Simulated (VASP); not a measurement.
**Lattice of TePt across functionals and dispersion corrections**

Aim: relax TePt at several levels and hold each cell against experiment. The levels: PBEsol, LDA, PBE, r2SCAN and PBEsol + D3(BJ). LASPH is on for some levels and off for others; the table marks which. The start is a cell from a database of measured crystal structures.

Program: VASP 6.6.1. Level of theory: PBEsol; plane waves and PAW (Pt, Te), in the first sound run; inputs show where later runs differ. Results are calculated unless marked as measured.

## 1. Starting point

Before any relaxation, the start is as follows. It takes space group P6_3/mmc (No. 194, hexagonal). Conventional cell: a = 4.111 Å, b = 4.111 Å, c = 5.446 Å, α = 90.00°, β = 90.00°, γ = 120.00°. Nearest to Pt lie 2 Pt at 2.72 Å and 6 Te at 2.74 Å. Nearest to Te lie 6 Pt at 2.74 Å. Farther neighbours and most contacts between anions are not listed.

## 2. Relaxation with PBEsol

The start need not lie at this functional's minimum. ISIF = 3 frees volume, shape and positions, and EDIFFG sets the threshold on forces and stress at which the search stops. PBEsol restores the gradient expansion of exchange and is tuned for the cells of solids.

File INCAR:

```
SYSTEM = TePt
PREC = Accurate
ENCUT = 520
EDIFF = 1E-06
NELM = 100
ISMEAR = -1
SIGMA = 0.05
LREAL = .FALSE.
ALGO = Normal
GGA = PS
NBANDS = 22
LORBIT = 11
LWAVE = .FALSE.
LCHARG = .FALSE.
KPAR = 2
IBRION = 2
NSW = 60
ISIF = 3
EDIFFG = -0.01
```

File POSCAR:

```
TePt
1.0
    4.1110000000      0.0000000000      0.0000000000
   -2.0555000000      3.5602304350      0.0000000000
    0.0000000000      0.0000000000      5.4460000000
Pt Te
2 2
Direct
    0.0000000000      0.0000000000      0.5000000000
    0.0000000000      0.0000000000      0.0000000000
    0.6666666667      0.3333333333      0.7500000000
    0.3333333333      0.6666666667      0.2500000000
```

File KPOINTS:

```
Automatic mesh
0
Gamma
6 6 4
0 0 0
```

Potentials, in the order of the species: Pt and Te (PBE family, release 64).

Launch:

```
$ mpirun -np 2 vasp_std
```

What it wrote:

```text
[banner, memory and clock lines left out]
running    2 mpi-ranks, on    1 nodes
 distrk:  each k-point on    1 cores,    2 groups
 distr:  one band on    1 cores,    1 groups

 POSCAR found type information on POSCAR PtTe
 POSCAR found :  2 types and       4 ions
|                                                                             |
|               ----> ADVICE to this user running VASP <----                  |
|                                                                             |
|     You enforced a specific xc type in the INCAR file but a different       |
|     [... a line on the potential file left out ...]
|     I HOPE YOU KNOW WHAT YOU ARE DOING!                                     |
|                                                                             |

 LDA part: xc-table for (Slater+PW92), standard interpolation
 POSCAR, INCAR and KPOINTS ok, starting setup
 FFT: planning ... GRIDC
 FFT: planning ... GRID_SOFT
 FFT: planning ... GRID
 WAVECAR not read
 entering main loop
       N       E                     dE             d eps       ncg     rms          rms(c)
DAV:   1     0.171531398994E+03    0.17153E+03   -0.14426E+04   948   0.130E+03
DAV:   2    -0.140805184233E+02   -0.18561E+03   -0.17309E+03  1050   0.251E+02
DAV:   3    -0.220124221210E+02   -0.79319E+01   -0.76932E+01  1094   0.495E+01
DAV:   4    -0.221379017364E+02   -0.12548E+00   -0.12539E+00  1050   0.679E+00
DAV:   5    -0.221402236971E+02   -0.23220E-02   -0.23218E-02  1102   0.929E-01    0.247E+01
DAV:   6    -0.217732879742E+02    0.36694E+00   -0.10430E+00  1020   0.839E+00    0.146E+01
DAV:   7    -0.216871965797E+02    0.86091E-01   -0.17010E-01   980   0.311E+00    0.242E+00
DAV:   8    -0.216723060171E+02    0.14891E-01   -0.55292E-02  1014   0.205E+00    0.908E-01
DAV:   9    -0.216723624000E+02   -0.56383E-04   -0.28200E-03  1084   0.307E-01    0.382E-01
DAV:  10    -0.216721876935E+02    0.17471E-03   -0.14935E-03   990   0.254E-01    0.900E-02
DAV:  11    -0.216721537662E+02    0.33927E-04   -0.10547E-04  1026   0.818E-02    0.177E-02
DAV:  12    -0.216721569126E+02   -0.31464E-05   -0.62804E-06  1068   0.134E-02    0.241E-02
DAV:  13    -0.216721566115E+02    0.30113E-06   -0.66232E-07   654   0.568E-03
   1 F= -.21672157E+02 E0= -.21663313E+02  d E =-.216722E+02
 curvature:   0.00 expect dE= 0.000E+00 dE for cont linesearch  0.000E+00
 trial: gam= 0.00000 g(F)=  0.432E-47 g(S)=  0.116E+01 ort = 0.000E+00 (trialstep = 0.100E+01)
 search vector abs. value=  0.116E+01
 bond charge predicted
       N       E                     dE             d eps       ncg     rms          rms(c)
DAV:   1    -0.315221155235E+02   -0.98500E+01   -0.18286E+02   954   0.102E+02    0.284E+01
DAV:   2    -0.223315995972E+02    0.91905E+01   -0.36360E+01   930   0.530E+01    0.159E+01
DAV:   3    -0.215965010509E+02    0.73510E+00   -0.19470E+00   948   0.101E+01    0.110E+01
DAV:   4    -0.214506557238E+02    0.14585E+00   -0.22877E-01   974   0.251E+00    0.795E+00
DAV:   5    -0.213349071927E+02    0.11575E+00   -0.42798E-01   966   0.306E+00    0.303E+00
DAV:   6    -0.213318231140E+02    0.30841E-02   -0.39929E-02   992   0.142E+00    0.274E+00
DAV:   7    -0.213327798807E+02   -0.95677E-03   -0.25950E-03  1214   0.324E-01    0.132E+00
DAV:   8    -0.213318959158E+02    0.88396E-03   -0.16752E-03   954   0.218E-01    0.873E-01
DAV:   9    -0.213318559222E+02    0.39994E-04   -0.13262E-04  1052   0.629E-02    0.206E-01
DAV:  10    -0.213318510366E+02    0.48856E-05   -0.10835E-05  1062   0.219E-02    0.165E-01
DAV:  11    -0.213318483479E+02    0.26887E-05   -0.64535E-06   984   0.136E-02    0.410E-02
DAV:  12    -0.213318482110E+02    0.13688E-06   -0.68675E-07   534   0.487E-03
   2 F= -.21331848E+02 E0= -.21320725E+02  d E =0.340308E+00
[...]
3 F= -.21862685E+02 E0= -.21852666E+02  d E =-.190528E+00
[...]
4 F= -.21862964E+02 E0= -.21852975E+02  d E =-.190808E+00
[...]
5 F= -.21862930E+02 E0= -.21852958E+02  d E =-.190773E+00
[...]
6 F= -.21865266E+02 E0= -.21855176E+02  d E =-.233597E-02
[...]
7 F= -.21865438E+02 E0= -.21855301E+02  d E =-.250810E-02
[...]
8 F= -.21865378E+02 E0= -.21855199E+02  d E =0.604633E-04
 trial-energy change:    0.000060  1 .order    0.000044   -0.000232    0.000319
 step:   0.3518(harm=  0.3912)  dis= 0.00000  next Energy=   -21.865481 (dE=-0.429E-04)
 bond charge predicted
       N       E                     dE             d eps       ncg     rms          rms(c)
DAV:   1    -0.218662633473E+02   -0.88583E-03   -0.14214E-02   954   0.924E-01    0.187E-01
DAV:   2    -0.218655592035E+02    0.70414E-03   -0.28785E-03   954   0.461E-01    0.782E-02
DAV:   3    -0.218654962506E+02    0.62953E-04   -0.12940E-04   942   0.934E-02    0.548E-02
DAV:   4    -0.218654846566E+02    0.11594E-04   -0.25423E-05   998   0.221E-02    0.238E-02
DAV:   5    -0.218654818095E+02    0.28471E-05   -0.15620E-05  1008   0.208E-02    0.164E-02
DAV:   6    -0.218654826195E+02   -0.81002E-06   -0.11322E-06   564   0.707E-03
   9 F= -.21865483E+02 E0= -.21855330E+02  d E =-.445305E-04
 curvature:  -0.20 expect dE=-0.109E-06 dE for cont linesearch -0.122E-08
 trial: gam=-0.00790 g(F)=  0.184E-46 g(S)=  0.554E-06 ort = 0.125E-05 (trialstep = 0.815E+00)
 search vector abs. value=  0.550E-06
 reached required accuracy - stopping structural energy minimisation
```

Run time: 2.7 min. Hardware: 2 MPI ranks of AMD EPYC 7R43, shared host; peak memory 0.4 GiB; 5.4 min of CPU time.

The logs omit lines about the potential files and the build; timing stands in the text.

From OUTCAR (step 2):

```text
ion  position               nearest neighbor table
   1  0.000  0.000  0.500-   2 2.72   2 2.72   4 2.74   3 2.74   3 2.74   4 2.74   3 2.74   4 2.74

  LATTYP: Found a hexagonal cell.
 ALAT       =     4.1110000000
 C/A-ratio  =     1.3247385064

 Subroutine GETGRP returns: Found 24 space group operations
 (whereof 12 operations were pure point group operations)

The static configuration has the point symmetry D_3d.
 The point group associated with its full space group is D_6h.

 Found     21 irreducible k-points:

   k-points           NKPTS =     21   k-points in BZ     NKDIM =     21   number of bands    NBANDS=     22

   dimension x,y,z NGX =    32 NGY =   32 NGZ =   42
   dimension x,y,z NGXF=    64 NGYF=   64 NGZF=   84

   ENCUT  =  520.0 eV  38.22 Ry    6.18 a.u.   7.64  7.64 10.13*2*pi/ulx,y,z

   NELECT =      32.0000    total number of electrons

 k-points in reciprocal lattice and weights: Automatic mesh
   0.00000000  0.00000000  0.00000000       0.007
   0.16666667 -0.00000000  0.00000000       0.042
   0.33333333 -0.00000000  0.00000000       0.042
   0.50000000 -0.00000000  0.00000000       0.021
   0.16666667  0.16666667  0.00000000       0.042
   0.33333333  0.16666667  0.00000000       0.083
   0.33333333  0.33333333  0.00000000       0.014
   0.00000000  0.00000000  0.25000000       0.014
   0.16666667 -0.00000000  0.25000000       0.083
[...]
0.33333333  0.16666667  0.50000000       0.083
   0.33333333  0.33333333  0.50000000       0.014

 average (electrostatic) potential at core
       1 -64.4023       2 -64.4023       3 -85.7506       4 -85.7506

 E-fermi :   9.4136

 k-point     1 :       0.0000    0.0000    0.0000
  band No.  band energies     occupation
    ...
     10       6.1205      2.00000
     11       7.6184      2.00000
     12       7.6184      2.00000
     13       7.8627      2.00000
     14       7.8627      2.00000
     15       9.7782      0.00136
     16      10.1536      0.00000
     17      11.1028      0.00000
     18      11.1412      0.00000
     19      11.7113      0.00000
    ...

 k-point     2 :       0.1667   -0.0000    0.0000
  band No.  band energies     occupation
    ...
     10       6.2379      2.00000
     11       6.7616      2.00000
     12       7.5602      2.00000
     13       7.6185      2.00000
     14       7.6881      2.00000
     15       9.8046      0.00080
     16      10.0542      0.00001
     17      10.3091      0.00000
     18      11.4373      0.00000
     19      12.4253      0.00000
    ...

 k-point     3 :       0.3333   -0.0000    0.0000
  band No.  band energies     occupation
    ...
     12       6.9120      2.00000
     13       7.4824      2.00000
     14       7.6232      2.00000
     15       8.3739      2.00000
     16       8.6275      2.00000
     17      10.8347      0.00000
     18      11.7366      0.00000
     19      12.6380      0.00000
     20      13.5924      0.00000
     21      13.7751      0.00000
    ...

  Total       -0.0020101     -0.0020101      0.0061492      0.0000000     -0.0000000      0.0000000
  in kB       -0.0376817     -0.0376817      0.1152742      0.0000000     -0.0000000      0.0000000
  external PRESSURE =       0.0133036 kB  Pullay stress =       0.0000000 kB

  energy-cutoff  :      520.00
  volume of cell :       85.47
      direct lattice vectors                 reciprocal lattice vectors
     4.225965795  0.000000000 -0.000000000     0.236632299  0.136619721  0.000000000
    -2.112982897  3.659793734 -0.000000000    -0.000000000  0.273239443  0.000000000
     0.000000000 -0.000000000  5.526090099    -0.000000000  0.000000000  0.180959771

 POSITION                                       TOTAL-FORCE (eV/Angst)
 -----------------------------------------------------------------------------------
     -2.11298      3.65979      2.76305         0.000000      0.000000      0.000000
      0.00000      0.00000      0.00000         0.000000     -0.000000      0.000000
      2.11298      1.21993      4.14457        -0.000000      0.000000     -0.000000
     -0.00000      2.43986      1.38152         0.000000     -0.000000      0.000000
 -----------------------------------------------------------------------------------
    total drift:                                0.000000     -0.000000      0.000000

  FREE ENERGIE OF THE ION-ELECTRON SYSTEM (eV)
  ---------------------------------------------------
  free  energy   TOTEN  =       -21.8654826195 eV

  energy  without entropy=      -21.8451781011  energy(sigma->0) =      -21.85533036

 reached required accuracy - stopping structural energy minimisation

 total charge
# of ion       s       p       d       tot
------------------------------------------
    1        0.625   0.512   8.195   9.333
    2        0.625   0.512   8.195   9.333
    3        1.412   1.773   0.099   3.284
    4        1.412   1.773   0.099   3.284
--------------------------------------------------
tot          4.075   4.569  16.588  25.232

[... 3 further parts left out ...]
```

The k-mesh is coarse for a metal. The PAW data sets were made with PBE, which is usual practice but a small mismatch for other functionals. The run keeps the 24 symmetry operations of its start, so it cannot find a distortion of lower symmetry.

Relaxation path:

```tsv
step	energy less that of the first step (eV)	largest force (eV/Å)	pressure (GPa)	volume (Å³)
1	0.0000	0.0000	11.38	79.71
2	0.3403	0.0000	-12.77	97.18
3	-0.1905	0.0000	-0.41	85.70
4	-0.1908	0.0000	-0.08	85.49
5	-0.1908	0.0000	0.10	85.37
6	-0.1931	0.0000	0.14	85.38
7	-0.1933	0.0000	0.16	85.38
8	-0.1932	0.0000	-0.21	85.62
9	-0.1933	0.0000	0.00	85.47
```

```tsv
conventional cell, symmetrised	before	after	change
a (Å)	4.111	4.226	+2.8 %
b (Å)	4.111	4.226	+2.8 %
c (Å)	5.446	5.526	+1.5 %
volume (Å³/atom)	19.93	21.37	+7.2 %
```

Final coordinates:

```cif
data_structure
_symmetry_space_group_name_H-M 'P 1'
_symmetry_Int_Tables_number 1
_cell_length_a 4.2260
_cell_length_b 4.2260
_cell_length_c 5.5261
_cell_angle_alpha 90.000
_cell_angle_beta 90.000
_cell_angle_gamma 120.000
_cell_volume 85.47
loop_
_atom_site_label
_atom_site_type_symbol
_atom_site_fract_x
_atom_site_fract_y
_atom_site_fract_z
_atom_site_occupancy
Pt1 Pt 0.00000 0.00000 0.50000 1
Pt2 Pt 0.00000 0.00000 0.00000 1
Te3 Te 0.66667 0.33333 0.75000 1
Te4 Te 0.33333 0.66667 0.25000 1
```

Numbers from this step:

```
electrons                       : 32
bands                           : 22
irreducible k-points            : 21
symmetry operations             : 24
free energy (TOTEN)             : -21.87 eV
energy at zero smearing         : -21.86 eV
Fermi energy                    : 9.414 eV
pressure                        : 0.001330 GPa
metallic                        : yes
SCF cycles over all ionic steps : 72
```

It ends with forces that vanish by symmetry and a pressure of 0.00 GPa. The volume lies +7.2 % from that of the database's start. The conventional cell has a = 4.226 and c = 5.526 Å.

[end of part 1 of 3]

[Lines on the potential files, build, host, timing and source positions are cut from VASP's logs without a mark.]

[Logs are printed without paths, hosts, clocks, repeated set-up lines and the standing remarks that a program may print on its own settings, such as how far it seeks lower states.]

[Hosts, paths, dates, database ids (printed as entryN), source tags and the programs' standing remarks are cut or masked in the printed files.]

[A measured line is paired with the nearest computed mode of its activity, which favours agreement.]

[In band tables of VASP the shares of atoms and orbitals are scaled to a sum of 1 inside the atoms' spheres.]
